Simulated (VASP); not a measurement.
# LaGe2Ru2: cell size and functional, part 2 of 3

Which functional gives which lattice for LaGe2Ru2? The starting structure is a computed structure from the Materials Project. The first relaxation on each setting starts from this cell expanded by 3 % in volume.

VASP 6.6.1.

Results so far: PBEsol 18.30 Å³ an atom; LDA 17.94 Å³ an atom.

## Step 4: Relaxation with PBE

Level of this step: PBE; plane waves and PAW (La, Ru_pv, Ge_d) (VASP).

PBE, the usual starting point, adds the gradient of the density. This run starts from the cell of an earlier relaxation, which isn't shown; the restart sets up the plane waves anew.

The input, INCAR:

```
SYSTEM = LaGe2Ru2
PREC = Accurate
ENCUT = 450
EDIFF = 1E-06
NELM = 100
ISMEAR = 1
SIGMA = 0.15
LREAL = .FALSE.
ALGO = Normal
GGA = PE
NBANDS = 41
LASPH = .TRUE.
LORBIT = 11
LWAVE = .FALSE.
LCHARG = .FALSE.
KPAR = 8
IBRION = 2
NSW = 50
ISIF = 3
EDIFFG = -0.006
```

The input, POSCAR:

```
LaGe2Ru2
1.0
    0.0000000000     -4.3265799815      0.0000000000
   -4.3265799815      0.0000000000      0.0000000000
    2.1632899907     -2.1632899907     -5.0881851961
La Ru Ge
1 2 2
Direct
    0.0000000000      0.0000000000      0.0000000000
    0.7500000000      0.7500000000      0.5000000000
    0.2500000000      0.2500000000      0.5000000000
    0.3642852198      0.6357147802      0.2714295604
    0.6357147802      0.3642852198      0.7285704396
```

The input, KPOINTS:

```
Automatic mesh
0
Gamma
8 8 8
0 0 0
```

The projector-augmented-wave data sets are La, Ru_pv and Ge_d (PBE family, release 64).

Started as:

```bash
mpirun -np 8 vasp_std
```

The log of the run:

```text
[banner, memory and clock lines left out]
running    8 mpi-ranks, on    1 nodes
[...]
[... a notice as in an earlier step ...]

 LDA part: xc-table for (Slater+PW92), standard interpolation
 POSCAR, INCAR and KPOINTS ok, starting setup
[...]
entering main loop
       N       E                     dE             d eps       ncg     rms          rms(c)
DAV:   1     0.779711660846E+03    0.77971E+03   -0.28542E+04  6058   0.333E+03
DAV:   2     0.106084160392E+03   -0.67363E+03   -0.63691E+03  4870   0.780E+02
DAV:   3    -0.173018959651E+02   -0.12339E+03   -0.11701E+03  5081   0.232E+02
DAV:   4    -0.354188389612E+02   -0.18117E+02   -0.17174E+02  7678   0.756E+01
[...]
DAV:  12    -0.356971800579E+02   -0.81822E-05   -0.11964E-04  8084   0.650E-02    0.163E-02
DAV:  13    -0.356971810751E+02   -0.10171E-05   -0.19712E-05  7041   0.327E-02    0.696E-03
DAV:  14    -0.356971804162E+02    0.65888E-06   -0.17165E-06  4644   0.942E-03
   1 F= -.35697180E+02 E0= -.35697704E+02  d E =-.356972E+02
[...]
DAV:   6    -0.356971620415E+02   -0.18048E-05   -0.10262E-05  5420   0.221E-02    0.333E-03
DAV:   7    -0.356971622441E+02   -0.20264E-06   -0.75567E-07  3900   0.121E-02
   2 F= -.35697162E+02 E0= -.35697687E+02  d E =0.181721E-04
 trial-energy change:    0.000018  1 .order    0.000018   -0.000060    0.000096
 step:   0.3852(harm=  0.3852)  dis= 0.00005  next Energy=   -35.697192 (dE=-0.116E-04)
[...]
N       E                     dE             d eps       ncg     rms          rms(c)
DAV:   1    -0.356978341503E+02   -0.67211E-03   -0.11311E-02  6808   0.101E+00    0.199E-01
DAV:   2    -0.356975640306E+02    0.27012E-03   -0.63083E-03  6603   0.452E-01    0.123E-01
DAV:   3    -0.356972239159E+02    0.34011E-03   -0.14841E-03  7050   0.242E-01    0.358E-02
DAV:   4    -0.356971991593E+02    0.24757E-04   -0.20591E-04  7387   0.104E-01    0.145E-02
DAV:   5    -0.356971943718E+02    0.47874E-05   -0.28253E-05  7020   0.438E-02    0.975E-03
DAV:   6    -0.356971913681E+02    0.30037E-05   -0.36574E-06  5010   0.134E-02    0.191E-03
DAV:   7    -0.356971913213E+02    0.46803E-07   -0.35508E-07  3731   0.837E-03
   3 F= -.35697191E+02 E0= -.35697715E+02  d E =-.109051E-04
[...]
reached required accuracy - stopping structural energy minimisation
```

It took 42 s on 8 MPI ranks of Intel Xeon 6975P-C (Granite Rapids), shared host; peak memory 2.8 GiB; 4.4 min of CPU time.

OUTCAR, selected parts (step 4):

```text
  Total       -0.0023016     -0.0023016      0.0191963      0.0000000     -0.0000000      0.0000000
  in kB       -0.0387340     -0.0387340      0.3230590      0.0000000     -0.0000000      0.0000000
  external PRESSURE =       0.0818637 kB  Pullay stress =       0.0000000 kB

 POSITION                                       TOTAL-FORCE (eV/Angst)
 -----------------------------------------------------------------------------------
      0.00000     -0.00000     -0.00000        -0.000000      0.000000      0.000000
     -2.16286     -4.32572     -2.54389         0.000000      0.000000      0.000000
     -0.00000     -2.16286     -2.54389        -0.000000     -0.000000     -0.000000
     -2.16286     -2.16286     -1.38103         0.000000     -0.000000      0.000970
     -0.00000     -4.32572     -3.70676        -0.000000      0.000000     -0.000970
 -----------------------------------------------------------------------------------
    total drift:                                0.000000     -0.000000     -0.000000

  FREE ENERGIE OF THE ION-ELECTRON SYSTEM (eV)
  ---------------------------------------------------
  free  energy   TOTEN  =       -35.6971913213 eV

  energy  without entropy=      -35.6987636437  energy(sigma->0) =      -35.69771543

[... 2 parts as in an earlier step ...]

[... 2 further parts left out ...]
[key lines of the parts left out:]
E-fermi :   9.0819
```

With PBE the relaxed cell holds 19.040 Å³ an atom, +1.12 % against the starting cell, with a = 4.326 Å and c = 10.176 Å. That is +4.03 % from PBEsol.

## Step 5: Relaxation with PBEsol + D3(BJ)

D3 with Becke-Johnson damping keeps a finite attraction at short range. This run starts from the cell of an earlier relaxation, which isn't shown; the restart sets up the plane waves anew.

INCAR, as its differences from that of step 4:

```diff
@@ -9,3 +9,4 @@
 ALGO = Normal
-GGA = PE
+GGA = PS
+IVDW = 12
 NBANDS = 41
```

The input, POSCAR:

```
LaGe2Ru2
1.0
    0.0000000000     -4.2313168811      0.0000000000
   -4.2313168811      0.0000000000      0.0000000000
    2.1156584405     -2.1156584405     -4.9502030007
La Ru Ge
1 2 2
Direct
    0.0000000000      0.0000000000      0.0000000000
    0.7500000000      0.7500000000      0.5000000000
    0.2500000000      0.2500000000      0.5000000000
    0.3674991481      0.6325008519      0.2650017037
    0.6325008519      0.3674991481      0.7349982963
```

KPOINTS is that of step 4.

Started as:

```bash
mpirun -np 8 vasp_std
```

The log of the run:

```text
[banner, memory and clock lines left out]
running    8 mpi-ranks, on    1 nodes
[...]
[... a notice as in an earlier step ...]

 [... a notice as in an earlier step ...]

 LDA part: xc-table for (Slater+PW92), standard interpolation
 POSCAR, INCAR and KPOINTS ok, starting setup
[...]
entering main loop
       N       E                     dE             d eps       ncg     rms          rms(c)
DAV:   1     0.765003451672E+03    0.76500E+03   -0.28272E+04  6128   0.337E+03
DAV:   2     0.991247095686E+02   -0.66588E+03   -0.62801E+03  4862   0.772E+02
DAV:   3    -0.233867158968E+02   -0.12251E+03   -0.11666E+03  5197   0.231E+02
DAV:   4    -0.393653799579E+02   -0.15979E+02   -0.15054E+02  7617   0.746E+01
[...]
DAV:  14    -0.389140354220E+02   -0.56768E-05   -0.21696E-05  7212   0.152E-02    0.687E-03
DAV:  15    -0.389140372530E+02   -0.18310E-05   -0.21319E-05  7089   0.150E-02    0.195E-03
DAV:  16    -0.389140371729E+02    0.80121E-07   -0.18744E-06  5956   0.708E-03
   1 F= -.41446062E+02 E0= -.41446895E+02  d E =-.414461E+02
[... from here on, the cycles between the ionic steps are left out ...]
   2 F= -.41446045E+02 E0= -.41446884E+02  d E =0.164587E-04
   3 F= -.41446086E+02 E0= -.41446921E+02  d E =-.241145E-04
   4 F= -.41446094E+02 E0= -.41446933E+02  d E =-.815961E-05
 trial-energy change:   -0.000008  1 .order   -0.000008   -0.000017    0.000001
 step:   0.8424(harm=  0.8424)  dis= 0.00049  next Energy=   -41.446094 (dE=-0.812E-05)
 reached required accuracy - stopping structural energy minimisation
```

Wall time 49 s (8 MPI ranks); peak memory 2.8 GiB.

From OUTCAR (step 5):

```text
 Edisp (eV)   -2.53389

 Edisp (eV)   -2.53426

  Total       0.01846     0.01846     0.01552     0.00000    -0.00000     0.00000
  in kB       0.33393     0.33393     0.28082     0.00000    -0.00000     0.00000
  external pressure =        0.32 kB  Pullay stress =        0.00 kB

 POSITION                                       TOTAL-FORCE (eV/Angst)
 -----------------------------------------------------------------------------------
     -0.00000     -0.00000     -0.00000         0.000000      0.000000      0.000000
     -2.11532     -4.23065     -2.47377        -0.000000      0.000000      0.000000
     -0.00000     -2.11532     -2.47377        -0.000000     -0.000000      0.000000
     -2.11532     -2.11532     -1.31050         0.000000     -0.000000      0.000925
      0.00000     -4.23065     -3.63703        -0.000000      0.000000     -0.000925
 -----------------------------------------------------------------------------------
    total drift:                               -0.000000      0.000000      0.000000

  FREE ENERGIE OF THE ION-ELECTRON SYSTEM (eV)
  ---------------------------------------------------
  free  energy   TOTEN  =       -41.4460938371 eV

  energy  without entropy=      -41.4486123187  energy(sigma->0) =      -41.44693333

[... 2 parts as in an earlier step ...]

[... 2 further parts left out ...]
[key lines of the parts left out:]
E-fermi :   9.8198
```

With PBEsol + D3(BJ) the relaxed cell holds 17.711 Å³ an atom, -5.94 % against the starting cell, with a = 4.231 Å and c = 9.895 Å. That is -3.23 % from PBEsol.

## Step 6: Relaxation with r2SCAN

r2SCAN adds the kinetic-energy density, costs more than a GGA and is run with LASPH. This run starts from the cell of an earlier relaxation, which isn't shown; the restart sets up the plane waves anew.

INCAR, as its differences from that of step 5:

```diff
@@ -9,6 +9,5 @@
 ALGO = Normal
-GGA = PS
-IVDW = 12
+METAGGA = R2SCAN
+LASPH = .TRUE.
 NBANDS = 41
-LASPH = .TRUE.
 LORBIT = 11
```

The input, POSCAR:

```
LaGe2Ru2
1.0
    0.0000000000     -4.3092107703      0.0000000000
   -4.3092107703      0.0000000000      0.0000000000
    2.1546053851     -2.1546053851     -5.0635099715
La Ru Ge
1 2 2
Direct
    0.0000000000      0.0000000000      0.0000000000
    0.7500000000      0.7500000000      0.5000000000
    0.2500000000      0.2500000000      0.5000000000
    0.3626760626      0.6373239374      0.2746478747
    0.6373239374      0.3626760626      0.7253521253
```

KPOINTS is that of step 5.

Started as:

```bash
mpirun -np 8 vasp_std
```

The log of the run:

```text
[banner, memory and clock lines left out]
running    8 mpi-ranks, on    1 nodes
[...]
[... a notice as in an earlier step ...]

 [... a notice as in an earlier step ...]

 LDA part: xc-table for (None), standard interpolation
 POSCAR, INCAR and KPOINTS ok, starting setup
[...]
entering main loop
       N       E                     dE             d eps       ncg     rms          rms(c)
DAV:   1     0.717529454497E+03    0.71753E+03   -0.29311E+04  6080   0.342E+03
DAV:   2     0.199840893247E+02   -0.69755E+03   -0.65836E+03  4870   0.797E+02
DAV:   3    -0.109699884588E+03   -0.12968E+03   -0.12357E+03  5358   0.240E+02
DAV:   4    -0.126895845022E+03   -0.17196E+02   -0.16285E+02  7580   0.783E+01
[...]
DAV:  24    -0.112074388690E+03   -0.20492E-04   -0.33379E-05  6779   0.263E-02    0.817E-03
DAV:  25    -0.112074334423E+03    0.54267E-04   -0.60685E-06  6820   0.141E-02    0.134E-03
DAV:  26    -0.112074334677E+03   -0.25379E-06   -0.37903E-06  5387   0.787E-03
   1 F= -.11207433E+03 E0= -.11207487E+03  d E =-.112074E+03
[...]
reached required accuracy - stopping structural energy minimisation
```

Run time: 1.8 min. Hardware: 8 MPI ranks; peak memory 2.8 GiB.

OUTCAR, selected parts (step 6):

```text
  Total       -0.0292362     -0.0292362     -0.0241448      0.0000000      0.0000000     -0.0000000
  in kB       -0.4981777     -0.4981777     -0.4114215      0.0000000      0.0000000     -0.0000000
  external PRESSURE =      -0.4692590 kB  Pullay stress =       0.0000000 kB

 POSITION                                       TOTAL-FORCE (eV/Angst)
 -----------------------------------------------------------------------------------
      0.00000      0.00000      0.00000         0.000000     -0.000000      0.000000
     -2.15461     -4.30921     -2.53175        -0.000000     -0.000000      0.000000
     -0.00000     -2.15461     -2.53175         0.000000      0.000000     -0.000000
     -2.15461     -2.15461     -1.39068         0.000000     -0.000000      0.002021
      0.00000     -4.30921     -3.67283        -0.000000      0.000000     -0.002021
 -----------------------------------------------------------------------------------
    total drift:                                0.000000      0.000000      0.000000

  FREE ENERGIE OF THE ION-ELECTRON SYSTEM (eV)
  ---------------------------------------------------
  free  energy   TOTEN  =      -112.0743346767 eV

  energy  without entropy=     -112.0759383031  energy(sigma->0) =     -112.07486922

[... 2 parts as in an earlier step ...]

[... 2 further parts left out ...]
[key lines of the parts left out:]
E-fermi :   9.2441
```

With r2SCAN the relaxed cell holds 18.805 Å³ an atom, -0.13 % against the starting cell, with a = 4.309 Å and c = 10.127 Å. That is +2.75 % from PBEsol.

## Step 7: Relaxation with r2SCAN + rVV10

rVV10 adds a nonlocal correlation energy for dispersion. This run starts from the cell of an earlier relaxation, which isn't shown; the restart sets up the plane waves anew.

INCAR, as its differences from that of step 6:

```diff
@@ -10,2 +10,6 @@
 METAGGA = R2SCAN
+LUSE_VDW = .TRUE.
+IVDW_NL = 2
+BPARAM = 11.95
+CPARAM = 0.0093
 LASPH = .TRUE.
```

The input, POSCAR:

```
LaGe2Ru2
1.0
    0.0000000000     -4.2968404399      0.0000000000
   -4.2968404399      0.0000000000      0.0000000000
    2.1484202200     -2.1484202200     -5.0399225308
La Ru Ge
1 2 2
Direct
    0.0000000000      0.0000000000      0.0000000000
    0.7500000000      0.7500000000      0.5000000000
    0.2500000000      0.2500000000      0.5000000000
    0.3636167742      0.6363832258      0.2727664516
    0.6363832258      0.3636167742      0.7272335484
```

KPOINTS is that of step 6.

Started as:

```bash
mpirun -np 8 vasp_std
```

The log of the run:

```text
[banner, memory and clock lines left out]
running    8 mpi-ranks, on    1 nodes
[...]
[... a notice as in an earlier step ...]

|                                                                             |
|               ----> ADVICE to this user running VASP <----                  |
|                                                                             |
|     You have switched on vdW-DFT.                                           |
|     This routine was written and supplied by Jiri Klimes. We recommend      |
|     that you carefully read and cite the following publications:            |
|       J. Klimes, D.R. Bowler, A. Michelides                                 |
|          J. Phys.: Cond Matt. 22 022201 (2010)                              |
|       J. Klimes, D.R. Bowler, A. Michelides                                 |
|          Phys. Rev. B. 83, 195131 (2011)                                    |
|     and references therein.                                                 |
[...]
Total rVV10 correction in eV:      1.4702896    69.3145922
Total rVV10 correction in eV:      1.4702896    69.3145922
Total rVV10 correction in eV:      1.4702896    69.3145922
DAV:   6    -0.110597538952E+03   -0.57180E-06   -0.22227E-06  4732   0.119E-02
Total rVV10 correction in eV:      1.4702918    69.3145923
Total rVV10 correction in eV:      1.4702918    69.3145923
Total rVV10 correction in eV:      1.4702918    69.3145923
Total rVV10 correction in eV:      1.4702918    69.3145923
Total rVV10 correction in eV:      1.4702918    69.3145923
Total rVV10 correction in eV:      1.4702918    69.3145923
Total rVV10 correction in eV:      1.4702918    69.3145923
Total rVV10 correction in eV:      1.4702918    69.3145923
Total rVV10 correction in eV:      1.4702902    69.3145923
Total rVV10 correction in eV:      1.4702902    69.3145923
Total rVV10 correction in eV:      1.4702902    69.3145923
Total rVV10 correction in eV:      1.4702902    69.3145923
Total rVV10 correction in eV:      1.4702902    69.3145923
Total rVV10 correction in eV:      1.4702902    69.3145923
Total rVV10 correction in eV:      1.4702902    69.3145923
Total rVV10 correction in eV:      1.4702902    69.3145923
   3 F= -.11059754E+03 E0= -.11059801E+03  d E =-.795953E-05
[...]
reached required accuracy - stopping structural energy minimisation
```

It took 4 min on 8 MPI ranks; peak memory 3.9 GiB.

Parts of OUTCAR (step 7):

```text
  Total        0.0128886      0.0128886     -0.0040688      0.0000000     -0.0000000      0.0000000
  in kB        0.2220142      0.2220142     -0.0700871      0.0000000     -0.0000000      0.0000000
  external PRESSURE =       0.1246471 kB  Pullay stress =       0.0000000 kB

 POSITION                                       TOTAL-FORCE (eV/Angst)
 -----------------------------------------------------------------------------------
      0.00000     -0.00000     -0.00000        -0.000000     -0.000000      0.000000
     -2.14814     -4.29629     -2.51953         0.000000     -0.000000      0.000000
      0.00000     -2.14814     -2.51953         0.000000      0.000000      0.000000
     -2.14814     -2.14814     -1.37455        -0.000000      0.000000      0.000435
      0.00000     -4.29629     -3.66452         0.000000     -0.000000     -0.000435
 -----------------------------------------------------------------------------------
    total drift:                               -0.000000      0.000000     -0.000000

  FREE ENERGIE OF THE ION-ELECTRON SYSTEM (eV)
  ---------------------------------------------------
  free  energy   TOTEN  =      -110.5975389525 eV

  energy  without entropy=     -110.5989606288  energy(sigma->0) =     -110.59801284

[... 2 parts as in an earlier step ...]

[... 2 further parts left out ...]
[key lines of the parts left out:]
E-fermi :   9.3482
```

With r2SCAN + rVV10 the relaxed cell holds 18.602 Å³ an atom, -1.20 % against the starting cell, with a = 4.296 Å and c = 10.078 Å. That is +1.64 % from PBEsol.

(Continued in part 3 of 3.)

[Lines on the potential files, build, host, timing and source positions are cut from VASP's logs without a mark.]

[Logs are printed without paths, hosts, clocks, repeated set-up lines and the standing remarks that a program may print on its own settings, such as how far it seeks lower states.]

[Hosts, paths, dates, database ids (printed as entryN), source tags and the programs' standing remarks are cut or masked in the printed files.]
